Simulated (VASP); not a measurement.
# Ca7Zn8RhF32 (a cell with a defect) (Rh_Ca) in VASP: a series of runs

The runs below take Ca7Zn8RhF32 (a cell with a defect) (Rh_Ca) through single point, with LDA.

Program: VASP 6.6.1. These are calculated values, not measurements. Logs are shortened: lines on timing, memory, paths and dates and some standing lists are left out, and cuts for length are marked.

**1. The cell of the first run**

The cell holds a defect, 48 atoms: a = 7.290 Å, b = 7.290 Å, c = 10.740 Å, α = 90.00°, β = 90.00°, γ = 90.00°.

**2. Single point, LDA, collinear spin, ferromagnetic start**

INCAR

```
SYSTEM = Ca7Zn8RhF32
PREC     = Accurate       ! precision mode
ENCUT    = 520            ! plane-wave cutoff, eV
EDIFF    = 1E-7           ! SCF threshold, eV
ISMEAR   = -1             ! smearing method
SIGMA    = 0.01           ! smearing width, eV
LREAL    = Auto         
LASPH    = .TRUE.         ! aspherical terms in the spheres
NELM     = 150            ! most SCF steps
ALGO     = Normal         ! electronic algorithm
ISIF     = 2              ! what is computed and relaxed
LWAVE    = .FALSE.        ! write WAVECAR
LCHARG   = .TRUE.         ! write CHGCAR
ISPIN    = 2              ! spin polarisation
MAGMOM   = 0 0 0 0 0 0 0 2 0 0 0 0 0 0 0 0 0 0 0 0 0 0 0 0 0 0 0 0 0 0 0 0 0 0 0 0 0 0 0 0 0 0 0 0 0 0 0 0 ! initial moments
LORBIT   = 11             ! projections on sites
NUPDOWN  = 2.0            ! fixed moment
LMAXMIX  = 4              ! l up to which the mixer works
LELF     = .TRUE.         ! ELF
LVHAR    = .TRUE.       
NBANDS   = 236            ! bands
NELECT   = 406.0
```

KPOINTS

```
Automatic mesh
0
G
  1 1 1
  0 0 0
```

POSCAR

```
Ca7Zn8RhF32
1.0
    5.1545905300      5.1545905300      0.0000000000
   -5.1545905300      5.1545905300      0.0000000000
    0.0000000000      0.0000000000     10.7402745500
Ca Rh Zn F
7 1 8 32
Direct
    0.2541845600      0.2547452700      0.2387813800
    0.2525527500      0.7653884100      0.7462144900
    0.7466207900      0.2578194300      0.7457571700
    0.7538202100      0.7456427000      0.2544534700
   -0.0059485300      0.0148450500      0.0045464300
    0.0147599900      0.4933199600      0.4974672400
    0.4965461900      0.5160636800     -0.0049357500
    0.4521577600     -0.0608232000      0.5074125600
    0.2659394900      0.2681771200      0.7481430400
    0.2464469900      0.7448440900      0.2561464700
    0.7303249700      0.2393324800      0.2628736200
    0.7825946100      0.7791632900      0.7567579300
   -0.0280516500      0.0014075400      0.4934130000
   -0.0012698800      0.5202708500     -0.0101692200
    0.5189823100      0.0255792700     -0.0036707700
    0.5005646100      0.4678634300      0.5000872900
    0.4672793100      0.2188887300      0.6365754400
    0.4715736100      0.6952564800      0.1677441900
    0.9604725600      0.2015782700      0.1725410900
    0.9811331600      0.6819768000      0.6603674400
    0.0689624000      0.2142060800      0.4134436600
    0.0025842400      0.7443091500      0.8957257800
    0.4903291700      0.2384643600      0.8816120400
    0.5561882100      0.6914050800      0.4118772100
    0.5083100300      0.3066200800      0.3598382100
    0.4221557700      0.7971342700      0.9263764600
    0.9308496100      0.2902628900      0.9183336200
    1.0015352500      0.7748105300      0.3988526800
    0.0331007100      0.2905540800      0.6628594900
    0.0364554200      0.7905851500      0.1528067100
    0.5457554400      0.2751927400      0.1288886700
    0.5432032000      0.7839682900      0.6868706400
    0.2114159900      0.4691323600      0.0869197000
    0.2144350200      0.9481435300      0.5750117200
    0.7344485700      0.4370677500      0.5761806300
    0.7141897200      0.9674433700      0.1103712400
    0.2535217900      0.4900185400      0.8470982000
    0.3310690300      0.9842495000      0.3047638600
    0.8329426000      0.4687893800      0.3254751600
    0.7358576200      0.9870488800      0.8749119300
    0.1699154200      0.0419748700      0.8224622700
    0.2279280900      0.5214897200      0.3447232600
    0.7412583200      0.0213001200      0.3746105700
    0.6997026800      0.5426457900      0.8331773600
    0.2760796600      0.0653772400      0.0680743100
    0.2926425300      0.5280734700      0.5963105500
    0.8275892400     -0.0018413900      0.6430912300
    0.7772077700      0.5628626900      0.0802475600
```

Potentials or basis: VASP PAW LDA potentials, release 64 (Ca_sv, Rh_pv, Zn, F).

The run is started by

```
cat potpaw_LDA.64/Ca_sv/POTCAR potpaw_LDA.64/Rh_pv/POTCAR potpaw_LDA.64/Zn/POTCAR potpaw_LDA.64/F/POTCAR > POTCAR
mpirun -np 1 vasp_gam > vasp.out
```

OUTCAR:

```text
SYSTEM = Ca7Zn8RhF32
   PREC = Accurate
   ENCUT = 520
   EDIFF = 1E-7
   ISMEAR = -1
   LREAL = Auto
   LASPH = .TRUE.
   NELM = 150
   ISIF = 2
   ISPIN = 2
   LORBIT = 11
   NUPDOWN = 2.0
   NELECT = 406.0

 ion  position               nearest neighbor table
   1  0.254  0.255  0.239-  38 2.17  42 2.26  33 2.28  19 2.29  25 2.29  45 2.30  21 2.33  31 2.44

   2  0.253  0.765  0.746-  32 2.22  41 2.26  20 2.27  37 2.28  34 2.29  26 2.31  46 2.38  22 2.43
                             8 3.21
   3  0.747  0.258  0.746-  35 2.24  47 2.27  29 2.28  27 2.30  44 2.30  17 2.37  23 2.37  40 2.41
[... 5 lines left out ...]
   6  0.015  0.493  0.497-  20 2.24  35 2.25  21 2.26  42 2.27  39 2.28  46 2.30  28 2.31  29 2.31

   7  0.497  0.516  0.995-  26 2.24  48 2.27  18 2.28  44 2.29  31 2.30  33 2.33  23 2.36  37 2.39

   8  0.452  0.939  0.507-  34 1.88  24 2.21  32 2.33  38 2.37  17 2.47  43 2.61   2 3.21
   9  0.266  0.268  0.748-  17 1.93  29 1.94  37 1.94  41 1.96  23 2.19
  10  0.246  0.745  0.256-  42 1.89  30 1.92  38 1.92  18 1.93  28 2.36
  11  0.730  0.239  0.263-  39 1.95  19 1.96  25 1.99  31 1.99  43 1.99
  12  0.783  0.779  0.757-  32 1.90  20 1.92  44 2.00  40 2.01  47 2.04  22 2.21
  13  0.972  0.001  0.493-  21 1.91  47 1.92  28 1.95  34 2.01  43 2.12
  14  0.999  0.520  0.990-  33 1.91  27 1.91  48 1.91  22 1.92  37 2.42
  15  0.519  0.026  0.996-  36 1.92  45 1.95  26 1.96  23 1.99  40 2.07  31 2.32
  16  0.501  0.468  0.500-  46 1.89  35 1.90  25 1.91  24 1.93  17 2.35
  17  0.467  0.219  0.637-   9 1.93  16 2.35   3 2.37   8 2.47
  18  0.472  0.695  0.168-  10 1.93   7 2.28   4 2.29
  19  0.960  0.202  0.173-  11 1.96   5 2.27   1 2.29
  20  0.981  0.682  0.660-  12 1.92   6 2.24   2 2.27
  21  0.069  0.214  0.413-  13 1.91   6 2.26   1 2.33
  22  0.003  0.744  0.896-  14 1.92  12 2.21   5 2.29   2 2.43
  23  0.490  0.238  0.882-  15 1.99   9 2.19   7 2.36   3 2.37
  24  0.556  0.691  0.412-  16 1.93   8 2.21   4 2.26
  25  0.508  0.307  0.360-  16 1.91  11 1.99   1 2.29
  26  0.422  0.797  0.926-  15 1.96   7 2.24   2 2.31
  27  0.931  0.290  0.918-  14 1.91   5 2.26   3 2.30
  28  0.002  0.775  0.399-  13 1.95   6 2.31  10 2.36   4 2.39
  29  0.033  0.291  0.663-   9 1.94   3 2.28   6 2.31
  30  0.036  0.791  0.153-  10 1.92   5 2.30   4 2.35
  31  0.546  0.275  0.129-  11 1.99   7 2.30  15 2.32   1 2.44
  32  0.543  0.784  0.687-  12 1.90   2 2.22   8 2.33
  33  0.211  0.469  0.087-  14 1.91   1 2.28   7 2.33
  34  0.214  0.948  0.575-   8 1.88  13 2.01   2 2.29
  35  0.734  0.437  0.576-  16 1.90   3 2.24   6 2.25
  36  0.714  0.967  0.110-  15 1.92   4 2.26   5 2.36
  37  0.254  0.490  0.847-   9 1.94   2 2.28   7 2.39  14 2.42
  38  0.331  0.984  0.305-  10 1.92   1 2.17   8 2.37
  39  0.833  0.469  0.325-  11 1.95   4 2.23   6 2.28
  40  0.736  0.987  0.875-  12 2.01  15 2.07   5 2.35   3 2.41
  41  0.170  0.042  0.822-   9 1.96   2 2.26   5 2.35
  42  0.228  0.521  0.345-  10 1.89   1 2.26   6 2.27
  43  0.741  0.021  0.375-  11 1.99  13 2.12   4 2.39   8 2.61
  44  0.700  0.543  0.833-  12 2.00   7 2.29   3 2.30
  45  0.276  0.065  0.068-  15 1.95   5 2.20   1 2.30
  46  0.293  0.528  0.596-  16 1.89   6 2.30   2 2.38
  47  0.828  0.998  0.643-  13 1.92  12 2.04   3 2.27
  48  0.777  0.563  0.080-  14 1.91   7 2.27   4 2.30

  LATTYP: Found a simple tetragonal cell.
 ALAT       =     7.2896918360
 C/A-ratio  =     1.4733509717

  Lattice vectors:

 A1 = (   5.1545905300,   5.1545905300,   0.0000000000)
 A2 = (  -5.1545905300,   5.1545905300,   0.0000000000)
 A3 = (   0.0000000000,   0.0000000000,  10.7402745500)

Analysis of symmetry for initial positions (statically):
=====================================================================
 Subroutine PRICEL returns:
 Original cell was already a primitive cell.

 Routine SETGRP: Setting up the symmetry group for a
 simple tetragonal supercell.

 Subroutine GETGRP returns: Found  1 space group operations
 (whereof  1 operations were pure point group operations)
 out of a pool of 16 trial point group operations.

The static configuration has the point symmetry C_1 .

Analysis of symmetry for dynamics (positions and initial velocities):
=====================================================================
 Subroutine PRICEL returns:
 Original cell was already a primitive cell.

 Routine SETGRP: Setting up the symmetry group for a
 simple tetragonal supercell.

 Subroutine GETGRP returns: Found  1 space group operations
 (whereof  1 operations were pure point group operations)
 out of a pool of 16 trial point group operations.

The dynamic configuration has the point symmetry C_1 .

Analysis of structural, dynamic, and magnetic symmetry:
=====================================================================
[... 184 lines left out ...]
   ISIF   =      2    stress and relaxation
   ISYM   =      2    0-nonsym 1-usesym 2-fastsym
   POTIM  = 0.5000    time-step for ionic-motion
   TEBEG  =    0.0;   TEEND  =   0.0 temperature during run
   PSTRESS=    0.0 pullay stress
   NELECT =     406.0000    total number of electrons
   NUPDOWN=       2.0000    fix difference up-down
   EMIN   =  10.00;   EMAX   =-10.00  energy-range for DOS
   EFERMI =   0.00;   METHOD = LEGACY
   ISMEAR =    -1;   SIGMA  =   0.01  broadening in eV -4-tet -1-fermi 0-gaus
   EFERMI_NEDOS =   21; number of points for ismear=-14 and -15
   IALGO  =     38    algorithm
   IMIX   =      4    mixing-type and parameters
     AMIX     =   0.40;   BMIX     =  1.00
     AMIX_MAG =   1.60;   BMIX_MAG =  1.00
  volume/ion in A,a.u.               =      11.89        80.24
  Fermi-wavevector in a.u.,A,eV,Ry     =   1.461411  2.761666 29.058250  2.135721
  Thomas-Fermi vector in A             =   2.577745
   LORBIT       =     11    0 simple, 1 ext, 2 COOP (PROOUT), +10 PAW based schemes
   GGA     = CA    functional components
   LHFCALC =     F    Hartree Fock is set to
   AEXX    =    0.0000 exact exchange contribution
   IVDW    =     0    specifies the selected vdW correction
   LEPSILON=     F    determine dielectric tensor
   LRPA    =     F    only Hartree local field effects (RPA)
 spin polarized calculation
  energy-cutoff  :      520.00
  volume of cell :      570.73
 maximum number of plane-waves:      7704
 NGX is ok and might be reduce to    54
   NGX = 27   NGY = 27   NGZ = 39

 number of electron     406.0000047 magnetization       1.9999999

 Free energy of the ion-electron system (eV)
  ---------------------------------------------------
  ext. energy  EPLUGINS =         0.00000000
  ---------------------------------------------------
  free energy    TOTEN  =      -251.72765942 eV

  energy without entropy =     -251.72765942  energy(sigma->0) =     -251.72765942

 E-fermi :   3.5893     XC(G=0): -11.0590

 val. band max:        3.2511806563   @ k =   0.0000   0.0000   0.0000
 cond. band min:       3.9423946203   @ k =   0.0000   0.0000   0.0000
 fundamental gap:      0.6912139641
 Fermi energy:         3.5892549107

 spin component 1

 k-point     1 :       0.0000    0.0000    0.0000
  band No.  band energies     occupation
      1     -42.6920      1.00000
      2     -42.0952      1.00000
      3     -42.0687      1.00000
      4     -36.7919      1.00000
      5     -36.6204      1.00000
      6     -36.6114      1.00000
[... 207 lines left out ...]
    214       7.6031      0.00000
    215       7.7049      0.00000
 Fermi energy:         3.5892549107

 spin component 2

 k-point     1 :       0.0000    0.0000    0.0000
  band No.  band energies     occupation
      1     -41.3651      1.00000
      2     -40.9839      1.00000
      3     -40.9472      1.00000
      4     -36.7915      1.00000
      5     -36.6203      1.00000
      6     -36.6114      1.00000
[... 207 lines left out ...]
    214       7.6077      0.00000
    215       7.7091      0.00000
 [bands above 215 left out]

------------------------ aborting loop because EDIFF is reached ----------------------------------------

  FORCE on cell =-STRESS in cart. coord.  units (eV):
  Direction    XX          YY          ZZ          XY          YZ          ZX
  --------------------------------------------------------------------------------------
  -------------------------------------------------------------------------------------
  Total       13.7145119      9.7827756      8.3705219      0.7669559     -1.5008246     -0.9282951
  in kB       38.4996886     27.4624294     23.4979188      2.1530161     -4.2131489     -2.6059311
  external PRESSURE =      29.8200122 kB  Pullay stress =       0.0000000 kB

 VOLUME and BASIS-vectors are now :
 -----------------------------------------------------------------------------
  energy-cutoff  :      520.00
  volume of cell :      570.73
      direct lattice vectors                 reciprocal lattice vectors
     5.154590530  5.154590530  0.000000000     0.097000915  0.097000915  0.000000000
    -5.154590530  5.154590530  0.000000000    -0.097000915  0.097000915  0.000000000
     0.000000000  0.000000000 10.740274550     0.000000000  0.000000000  0.093107490

 POSITION                                       TOTAL-FORCE (eV/Angst)
 -----------------------------------------------------------------------------------
     -0.00289      2.62332      2.56458        -0.007193     -0.105813     -0.033743
     -2.64346      5.24707      8.01455         0.033320      0.078584      0.054251
      2.51957      5.17748      8.00964        -0.017369      0.011936      0.101942
      0.04215      7.72912      2.73290        -0.067249     -0.003532     -0.029148
      5.04741      5.20045      0.04883        -0.012026      0.003435     -0.034699
     -2.46678      2.61894      5.34293         0.010371     -0.064218      0.102537
[... 40 lines left out ...]
     -0.87922      9.41098      6.90698        -0.137982      0.232714     -0.349151
      1.10486      6.90751      0.86188        -0.055770     -0.027045      0.050090
 -----------------------------------------------------------------------------------
    total drift:                                0.004618      0.006067     -0.012541

  FREE ENERGIE OF THE ION-ELECTRON SYSTEM (eV)
  ---------------------------------------------------
  free  energy   TOTEN  =      -251.7276594164 eV

  energy  without entropy=     -251.7276594164  energy(sigma->0) =     -251.72765942

 total charge

# of ion       s       p       d       tot
------------------------------------------
    1        2.027   5.879   0.277   8.183
    2        2.026   5.877   0.276   8.179
    3        2.025   5.872   0.258   8.155
    4        2.026   5.875   0.265   8.165
    5        2.027   5.878   0.273   8.178
    6        2.028   5.882   0.282   8.193
[... 40 lines left out ...]
   47        1.727   4.360   0.000   6.087
   48        1.726   4.369   0.000   6.094
--------------------------------------------------
tot         72.659 190.270  88.833 351.762

 magnetization (x)

# of ion       s       p       d       tot
------------------------------------------
    1       -0.000   0.000   0.001   0.001
    2       -0.000  -0.000  -0.001  -0.001
    3       -0.000   0.000   0.001   0.001
    4       -0.000   0.000   0.001   0.001
    5       -0.000  -0.000   0.000  -0.000
    6       -0.000  -0.000   0.000  -0.000
[... 40 lines left out ...]
   47        0.000   0.003   0.000   0.003
   48       -0.000   0.000   0.000  -0.000
--------------------------------------------------
tot          0.030   0.213   1.661   1.904
```

It took 10 min on 1 thread of Intel Xeon Platinum 8375C at 2.90GHz (Ice Lake), shared host; peak memory 0.51 GiB.

Results:

```yaml
Free_energy: -251.7277 eV
Largest_force: 4.034 eV/Å
Net_moment: 2.00 μB per cell
Site_moments: Ca +0.00, -0.00; Rh +1.69; Zn -0.00, +0.00; F +0.02, +0.00, +0.04, -0.00, +0.06, +0.03, +0.01 μB
Valence_electrons_inside_the_program's_atomic_spheres: Ca 8.18, 8.15, 8.16, 8.19, 8.17; Rh 13.61; Zn 10.75, 10.78, 10.73, 10.74, 10.79; F 6.06, 6.09, 6.10, 6.08, 6.07
```

Forces in eV/Å, atoms in the order of the input:
```
Ca  -0.007 -0.106 -0.034
Ca   0.033  0.079  0.054
Ca  -0.017  0.012  0.102
Ca  -0.067 -0.004 -0.029
Ca  -0.012  0.003 -0.035
Ca   0.010 -0.064  0.103
Ca  -0.047  0.002 -0.063
Rh   2.688  2.466 -1.719
Zn   0.076 -0.332  0.014
Zn  -0.199  0.419  0.078
Zn   0.247  0.092 -0.212
Zn   0.106 -0.376  0.228
Zn   0.084  0.036  0.052
Zn   0.083 -0.024  0.004
Zn  -0.314 -0.334  0.103
Zn   0.055 -0.087  0.022
F   -0.055  0.105 -0.007
F    0.102 -0.031 -0.023
F    0.038  0.076 -0.023
F    0.115  0.087 -0.136
F    0.016 -0.034  0.056
F   -0.053  0.085  0.008
F    0.050  0.149  0.021
F    0.018  0.219 -0.027
F   -0.074 -0.163  0.233
F    0.040 -0.035 -0.063
F    0.049 -0.060 -0.041
F   -0.182 -0.018  0.047
F   -0.150  0.043 -0.097
F   -0.008 -0.035 -0.043
F   -0.052  0.012 -0.041
F   -0.261 -0.179 -0.267
F    0.047  0.055  0.081
F   -2.815 -2.443  1.544
F    0.031  0.027 -0.029
F    0.124  0.011  0.129
F   -0.151  0.022  0.042
F    0.187 -0.323  0.212
F   -0.026 -0.025  0.036
F    0.113  0.243 -0.227
F    0.045  0.113  0.031
F    0.173 -0.041  0.040
F    0.205  0.161 -0.007
F    0.112 -0.045  0.024
F   -0.072  0.070  0.074
F   -0.090 -0.036  0.085
F   -0.138  0.233 -0.349
F   -0.056 -0.027  0.050
```

Caveat: the k points lie up to 0.86 Å⁻¹ apart; the cell carries a net charge on a neutralising background, which shifts energy and pressure; the cell is charged against a uniform background, so pressure and absolute levels hang on convention; the total moment is fixed, so each spin has its own Fermi level.

(Part 1 of 2 ends here.)
